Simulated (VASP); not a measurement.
# IrOs (P-6m2) in VASP: further runs

IrOs is run at these levels: PBEsol; tasks: single point.

Program: VASP 6.6.1. These are calculated values, not measurements. Logs are shortened: lines on timing, memory, paths and dates and some standing lists are left out, and cuts for length are marked.

## (1) The cell of the first run

The structure is hexagonal, space group P-6m2 (No. 187). Conventional cell: a = 2.744 Å, b = 2.744 Å, c = 4.361 Å, α = 90.00°, β = 90.00°, γ = 120.00°. Within 3.6 Å of Os (site symmetry -6m2) lie 6 Ir at 2.70 Å and 6 Os at 2.74 Å. Within 3.6 Å of Ir (site symmetry -6m2) lie 6 Os at 2.70 Å and 6 Ir at 2.74 Å.

## (2) Single point, PBEsol

Input file INCAR:

```
ALGO = Normal
EDIFF = 1E-6
ENCUT = 520
GGA = PS
ISIF = 2
ISMEAR = -1
LASPH = True
LCHARG = False
LREAL = False
LWAVE = False
NBANDS = 16
NELM = 80
PREC = Accurate
SIGMA = 0.05
```

Input file KPOINTS:

```
k-points
0
Gamma
  14 14 8
```

Input file POSCAR:

```
IrOs
1.0
    2.7436214815      0.0000000000      0.0000000000
   -1.3718107407      2.3760459013      0.0000000000
    0.0000000000      0.0000000000      4.3608830100
Os Ir
1 1
Direct
    0.0000000000      0.0000000000      0.0000000000
    0.3333333333      0.6666666667      0.5000000000
```

Potentials or basis: VASP PAW PBE potentials, release 64 (Os, Ir).

Started as:

```console
$ cat potpaw_PBE.64/Os/POTCAR potpaw_PBE.64/Ir/POTCAR > POTCAR
$ mpirun -np 1 vasp_std > vasp.out
```

OUTCAR:

```text
EDIFF = 1E-6
   ENCUT = 520
   GGA = PS
   ISIF = 2
   ISMEAR = -1
   LASPH = True
   LREAL = False
   NELM = 80
   PREC = Accurate

 ion  position               nearest neighbor table
   1  0.000  0.000  0.000-   2 2.70   2 2.70   2 2.70   2 2.70   2 2.70   2 2.70
   2  0.333  0.667  0.500-   1 2.70   1 2.70   1 2.70   1 2.70   1 2.70   1 2.70

  LATTYP: Found a hexagonal cell.
 ALAT       =     2.7436214815
 C/A-ratio  =     1.5894623363

  Lattice vectors:

 A1 = (   2.7436214815,   0.0000000000,   0.0000000000)
 A2 = (  -1.3718107407,   2.3760459013,   0.0000000000)
 A3 = (   0.0000000000,   0.0000000000,   4.3608830100)

Analysis of symmetry for initial positions (statically):
=====================================================================
 Subroutine PRICEL returns:
 Original cell was already a primitive cell.

 Routine SETGRP: Setting up the symmetry group for a
 hexagonal supercell.

 Subroutine GETGRP returns: Found 12 space group operations
 (whereof 12 operations were pure point group operations)
 out of a pool of 24 trial point group operations.

The static configuration has the point symmetry D_3h.

Analysis of symmetry for dynamics (positions and initial velocities):
=====================================================================
 Subroutine PRICEL returns:
 Original cell was already a primitive cell.

 Routine SETGRP: Setting up the symmetry group for a
 hexagonal supercell.

 Subroutine GETGRP returns: Found 12 space group operations
 (whereof 12 operations were pure point group operations)
 out of a pool of 24 trial point group operations.

The dynamic configuration has the point symmetry D_3h.

 Subroutine INISYM returns: Found 12 space group operations
 (whereof 12 operations are pure point group operations),
 and found     1 'primitive' translations

----------------------------------------------------------------------------------------

                                     Primitive cell

  volume of cell :      28.4285

  direct lattice vectors                    reciprocal lattice vectors
     2.743621481  0.000000000  0.000000000     0.364481765  0.210433645  0.000000000
    -1.371810741  2.376045901  0.000000000     0.000000000  0.420867290  0.000000000
     0.000000000  0.000000000  4.360883010     0.000000000  0.000000000  0.229311357

  length of vectors
     2.743621481  2.743621481  4.360883010     0.420867290  0.420867290  0.229311357

  position of ions in fractional coordinates (direct lattice)
     0.000000000  0.000000000  0.000000000
     0.333333333  0.666666667  0.500000000

  ion indices of the primitive-cell ions
   primitive index   ion index
                 1           1
                 2           2

----------------------------------------------------------------------------------------

 KPOINTS: k-points

Automatic generation of k-mesh.
 Grid dimensions read from file:
 generate k-points for:   14   14    8

 Generating k-lattice:

  Cartesian coordinates                     Fractional coordinates (reciprocal lattice)
     0.026034412  0.015030975  0.000000000     0.071428571  0.000000000  0.000000000
     0.000000000  0.030061949  0.000000000     0.000000000  0.071428571  0.000000000
     0.000000000  0.000000000  0.028663920     0.000000000  0.000000000  0.125000000

  Length of vectors
     0.030061949  0.030061949  0.028663920

  Shift w.r.t. Gamma in fractional coordinates (k-lattice)
     0.000000000  0.000000000  0.000000000

 Subroutine IBZKPT returns following result:
 ===========================================

 Found    120 irreducible k-points:

 Following reciprocal coordinates:
            Coordinates               Weight
  0.000000  0.000000  0.000000      1.000000
  0.071429  0.000000  0.000000      6.000000
  0.142857 -0.000000  0.000000      6.000000
  0.214286  0.000000  0.000000      6.000000
  0.285714  0.000000  0.000000      6.000000
  0.357143  0.000000  0.000000      6.000000
[... 16 lines left out ...]
  0.285714  0.285714  0.000000      6.000000
  0.357143  0.285714  0.000000      6.000000
 [... further k-points ...]
   k-points           NKPTS =    120   k-points in BZ     NKDIM =    120   number of bands    NBANDS=     16
   number of dos      NEDOS =    301   number of ions     NIONS =      2
   total plane-waves  NPLWV =  12800
   dimension x,y,z NGX =    20 NGY =   20 NGZ =   32
   dimension x,y,z NGXF=    40 NGYF=   40 NGZF=   64
   ions per type =               1   1
   NGX,Y,Z   is equivalent  to a cutoff of  12.12, 12.12, 12.20 a.u.
   NGXF,Y,Z  is equivalent  to a cutoff of  24.24, 24.24, 24.40 a.u.
 SYSTEM =  unknown system
   PREC   = accura    normal or accurate (medium, high low for compatibility)
   ISTART =      0    job   : 0-new  1-cont  2-samecut
   ICHARG =      2    charge: 1-file 2-atom 10-const
   ISPIN  =      1    spin polarized calculation?
   LNONCOLLINEAR =      F non collinear calculations
   LSORBIT =      F    spin-orbit coupling
   LASPH  =      T    aspherical Exc in radial PAW
   ENCUT  =  520.0 eV  38.22 Ry    6.18 a.u.   5.10  5.10  8.11*2*pi/ulx,y,z
   NELM   =     80;   NELMIN=  2; NELMDL= -5     # of ELM steps
   EDIFF  = 0.1E-05   stopping-criterion for ELM
   LREAL  =      F    real-space projection
   EDIFFG = 0.1E-04   stopping-criterion for IOM
   NSW    =      0    number of steps for IOM
   IBRION =     -1    ionic relax: 0-MD 1-quasi-New 2-CG
   NFREE  =      0    steps in history (QN), initial steepest desc. (CG)
   ISIF   =      2    stress and relaxation
   ISYM   =      2    0-nonsym 1-usesym 2-fastsym
   POTIM  = 0.5000    time-step for ionic-motion
   TEBEG  =    0.0;   TEEND  =   0.0 temperature during run
   PSTRESS=    0.0 pullay stress
   NELECT =      17.0000    total number of electrons
   NUPDOWN=      -1.0000    fix difference up-down
   EMIN   =  10.00;   EMAX   =-10.00  energy-range for DOS
   EFERMI =   0.00;   METHOD = LEGACY
   ISMEAR =    -1;   SIGMA  =   0.05  broadening in eV -4-tet -1-fermi 0-gaus
   EFERMI_NEDOS =   21; number of points for ismear=-14 and -15
   IALGO  =     38    algorithm
   IMIX   =      4    mixing-type and parameters
     AMIX     =   0.40;   BMIX     =  1.00
     AMIX_MAG =   1.60;   BMIX_MAG =  1.00
  volume/ion in A,a.u.               =      14.21        95.92
  Fermi-wavevector in a.u.,A,eV,Ry     =   1.379240  2.606387 25.882420  1.902304
  Thomas-Fermi vector in A             =   2.504228
   LORBIT       =      0    0 simple, 1 ext, 2 COOP (PROOUT), +10 PAW based schemes
   GGA     = PS    functional components
   LHFCALC =     F    Hartree Fock is set to
   AEXX    =    0.0000 exact exchange contribution
   IVDW    =     0    specifies the selected vdW correction
   LEPSILON=     F    determine dielectric tensor
   LRPA    =     F    only Hartree local field effects (RPA)
 non-spin polarized calculation
  energy-cutoff  :      520.00
  volume of cell :       28.43
 maximum number of plane-waves:       780
   NGX = 11   NGY = 11   NGZ = 17

 number of electron      17.0000000 magnetization

 Free energy of the ion-electron system (eV)
  ---------------------------------------------------
  ext. energy  EPLUGINS =         0.00000000
  ---------------------------------------------------
  free energy    TOTEN  =       -22.01281848 eV

  energy without entropy =      -22.00227540  energy(sigma->0) =      -22.00754694

 E-fermi :   9.8517     XC(G=0): -14.0689

 val. band max:        9.8436087122   @ k =   0.3571   0.0714   0.0000
 cond. band min:       9.8552519083   @ k =   0.1429   0.1429   0.3750
 fundamental gap:      0.0116431960
 Fermi energy:         9.8516967053

 k-point     1 :       0.0000    0.0000    0.0000
  band No.  band energies     occupation
      1      -1.3884      2.00000
      2       1.7514      2.00000
      3       6.0523      2.00000
      4       6.0523      2.00000
      5       6.3722      2.00000
      6       7.2360      2.00000
[... 8 lines left out ...]
     15      26.3526      0.00000
     16      27.3757      0.00000

 k-point     2 :       0.0714    0.0000    0.0000
  band No.  band energies     occupation
      1      -1.1890      2.00000
      2       1.9265      2.00000
      3       5.7423      2.00000
      4       6.2161      2.00000
      5       6.6021      2.00000
      6       7.1579      2.00000
[... 8 lines left out ...]
     15      26.6076      0.00000
     16      27.7009      0.00000

 k-point     3 :       0.1429   -0.0000    0.0000
  band No.  band energies     occupation
      1      -0.6174      2.00000
      2       2.3902      2.00000
      3       5.2750      2.00000
      4       6.3746      2.00000
      5       6.6153      2.00000
      6       6.6945      2.00000
[... 8 lines left out ...]
     15      27.1372      0.00000
     16      27.9177      0.00000

 k-point     4 :       0.2143    0.0000    0.0000
  band No.  band energies     occupation
      1       0.2367      2.00000
      2       2.8861      2.00000
      3       4.9620      2.00000
      4       5.2754      2.00000
      5       6.3533      2.00000
      6       6.6985      2.00000
[... 8 lines left out ...]
     15      26.3875      0.00000
     16      26.7920      0.00000
[... 324 lines left out ...]
 k-point    22 :       0.3571    0.2143    0.0000
  band No.  band energies     occupation
      1       3.0567      2.00000
      2       3.3544      2.00000
      3       3.6189      2.00000
      4       5.1938      2.00000
      5       5.5246      2.00000
      6       6.4015      2.00000
[... 8 lines left out ...]
     15      22.6006      0.00000
     16      23.7665      0.00000

 k-point    23 :       0.2857    0.2857    0.0000
  band No.  band energies     occupation
      1       3.0717      2.00000
      2       3.6241      2.00000
      3       4.0941      2.00000
      4       4.6525      2.00000
      5       5.4935      2.00000
      6       6.3527      2.00000
[... 8 lines left out ...]
     15      23.0082      0.00000
     16      24.5466      0.00000

 k-point    24 :       0.3571    0.2857    0.0000
  band No.  band energies     occupation
      1       3.0057      2.00000
      2       3.8172      2.00000
      3       4.0321      2.00000
      4       4.8579      2.00000
      5       5.5346      2.00000
      6       6.2004      2.00000
[... 8 lines left out ...]
     15      23.6861      0.00000
     16      24.0036      0.00000

 [... further k-points ...]

------------------------ aborting loop because EDIFF is reached ----------------------------------------

  FORCE on cell =-STRESS in cart. coord.  units (eV):
  Direction    XX          YY          ZZ          XY          YZ          ZX
  --------------------------------------------------------------------------------------
  -------------------------------------------------------------------------------------
  Total       -1.1312999     -1.1312999     -1.0532456     -0.0000000     -0.0000000      0.0000000
  in kB      -63.7580263    -63.7580263    -59.3590267     -0.0000000     -0.0000000      0.0000000
  external PRESSURE =     -62.2916931 kB  Pullay stress =       0.0000000 kB

 VOLUME and BASIS-vectors are now :
 -----------------------------------------------------------------------------
  energy-cutoff  :      520.00
  volume of cell :       28.43
      direct lattice vectors                 reciprocal lattice vectors
     2.743621481  0.000000000  0.000000000     0.364481765  0.210433645  0.000000000
    -1.371810741  2.376045901  0.000000000     0.000000000  0.420867290  0.000000000
     0.000000000  0.000000000  4.360883010     0.000000000  0.000000000  0.229311357

 POSITION                                       TOTAL-FORCE (eV/Angst)
 -----------------------------------------------------------------------------------
      0.00000      0.00000      0.00000        -0.000000      0.000000      0.000000
     -0.00000      1.58403      2.18044         0.000000     -0.000000      0.000000
 -----------------------------------------------------------------------------------
    total drift:                                0.000000     -0.000000     -0.000000

  FREE ENERGIE OF THE ION-ELECTRON SYSTEM (eV)
  ---------------------------------------------------
  free  energy   TOTEN  =       -22.0128184832 eV

  energy  without entropy=      -22.0022754037  energy(sigma->0) =      -22.00754694
```

Run time: 20 s. Hardware: 1 thread of Intel Xeon 6975P-C (Granite Rapids), shared host; peak memory 0.18 GiB.

What came out:

```
Free energy            : -22.0128 eV
Pressure               : -6.2 GPa
Band gap on the k mesh : zero (an odd number of electrons rules out a gap without spin polarisation)
```

Stress tensor (GPa, compression positive):
```
-6.38  0.00  0.00
 0.00 -6.38  0.00
 0.00  0.00 -5.94
```

Levels at points of the mesh, in eV from the Fermi level:
```
           k point  band 4  band 5  band 6  band 7  band 8  band 9  band 10  band 11  band 12  band 13
(0.00, 0.00, 0.00)   -3.80   -3.48   -2.62   -2.62   -2.32   -2.32    -0.56     0.87     0.87     7.84
(0.50, 0.00, 0.00)   -4.10   -3.43   -3.20   -2.56    0.61    1.69     2.17     3.26     4.92     8.53
(0.00, 0.00, 0.50)   -4.08   -4.08   -3.87   -3.54   -3.54   -0.33    -0.33     0.43     0.43    13.45
(0.50, 0.00, 0.50)   -5.59   -2.36   -1.43   -1.02   -0.54    0.72     2.12     2.17     2.68     7.73
```

Caveat: the cell stands under tension; the PAW data sets were made with another functional, which shifts forces and pressure a little; spin-orbit coupling is left out, which moves the levels of the heavy elements.

## (3) Single point, PBEsol, collinear spin, zero start

Input file INCAR:

```
  PREC = Accurate
  ENCUT = 520
  EDIFF = 1E-6
  ISMEAR = -1
  SIGMA = 0.05
  LREAL = False
  LASPH = True
  NELM = 150
  ALGO = Normal
  ISIF = 2
  LWAVE = False
  LCHARG = True
  ISPIN = 2
  MAGMOM = 0 0
  LORBIT = 11
  NUPDOWN = 0.0
  LMAXMIX = 4
  GGA = PS
  LELF = True
  LVHAR = True
  NBANDS = 20
```

Input file KPOINTS:

```
Automatic mesh
0
Gamma
  14 14 8
```

POSCAR is that of step 2.

Potentials or basis: VASP PAW PBE potentials, release 64 (Os, Ir).

Started as:

```console
$ cat potpaw_PBE.64/Os/POTCAR potpaw_PBE.64/Ir/POTCAR > POTCAR
$ mpirun -np 1 vasp_std > vasp.out
```

Wall time 44 s (1 thread of Intel Xeon 6975P-C (Granite Rapids), shared host); peak memory 0.23 GiB.

The run converged. Its results:

- Free energy: -22.0128 eV
- Pressure: -6.2 GPa
- Net moment: 0.00 μB per cell
- Valence electrons inside the program's atomic spheres: Os 7.36; Ir 8.43

Stress tensor (GPa, compression positive):
```
-6.37  0.00  0.00
 0.00 -6.37  0.00
 0.00  0.00 -5.93
```

Caveat: the cell stands under tension; the PAW data sets were made with another functional, which shifts forces and pressure a little; spin-orbit coupling is left out, which moves the levels of the heavy elements; the total moment is fixed, so each spin has its own Fermi level.

## (4) Single point, PBEsol, collinear spin

Input file INCAR:

```
SYSTEM = IrOs
PREC = Accurate ; ENCUT = 520
EDIFF = 1E-6 ; ISMEAR = -1
SIGMA = 0.05 ; LREAL = .FALSE.
LASPH = .TRUE. ; NELM = 150
ALGO = Normal ; ISIF = 2
LWAVE = .FALSE. ; LCHARG = .FALSE.
ISPIN = 2 ; MAGMOM = 0.2 0.2
LORBIT = 11 ; NUPDOWN = 0.4
LMAXMIX = 4 ; GGA = PS
NBANDS = 20
```

Input file KPOINTS:

```
Automatic mesh
0
G
  14 14 8
  0 0 0
```

POSCAR is that of step 3.

Started as:

```console
$ cat potpaw_PBE.64/Os/POTCAR potpaw_PBE.64/Ir/POTCAR > POTCAR
$ mpirun -np 1 vasp_std > vasp.out
```

It took 46 s on 1 thread of Intel Xeon 6975P-C (Granite Rapids), shared host; peak memory 0.23 GiB.

The run converged. Its results:

| Quantity | Value |
| --- | --- |
| Free energy | -21.9623 eV |
| Pressure | -5.6 GPa |
| Net moment | 0.40 μB per cell |
| Site moments | Os +0.20; Ir +0.19 μB |
| Valence electrons inside the program's atomic spheres | Os 7.36; Ir 8.43 |

Stress tensor (GPa, compression positive):
```
-6.06  0.00  0.00
 0.00 -6.06  0.00
 0.00  0.00 -4.57
```

Caveat: the cell stands under tension; the PAW data sets were made with another functional, which shifts forces and pressure a little; spin-orbit coupling is left out, which moves the levels of the heavy elements; the total moment is fixed, so each spin has its own Fermi level and the state may be an excited one.

[end of part 1 of 2]
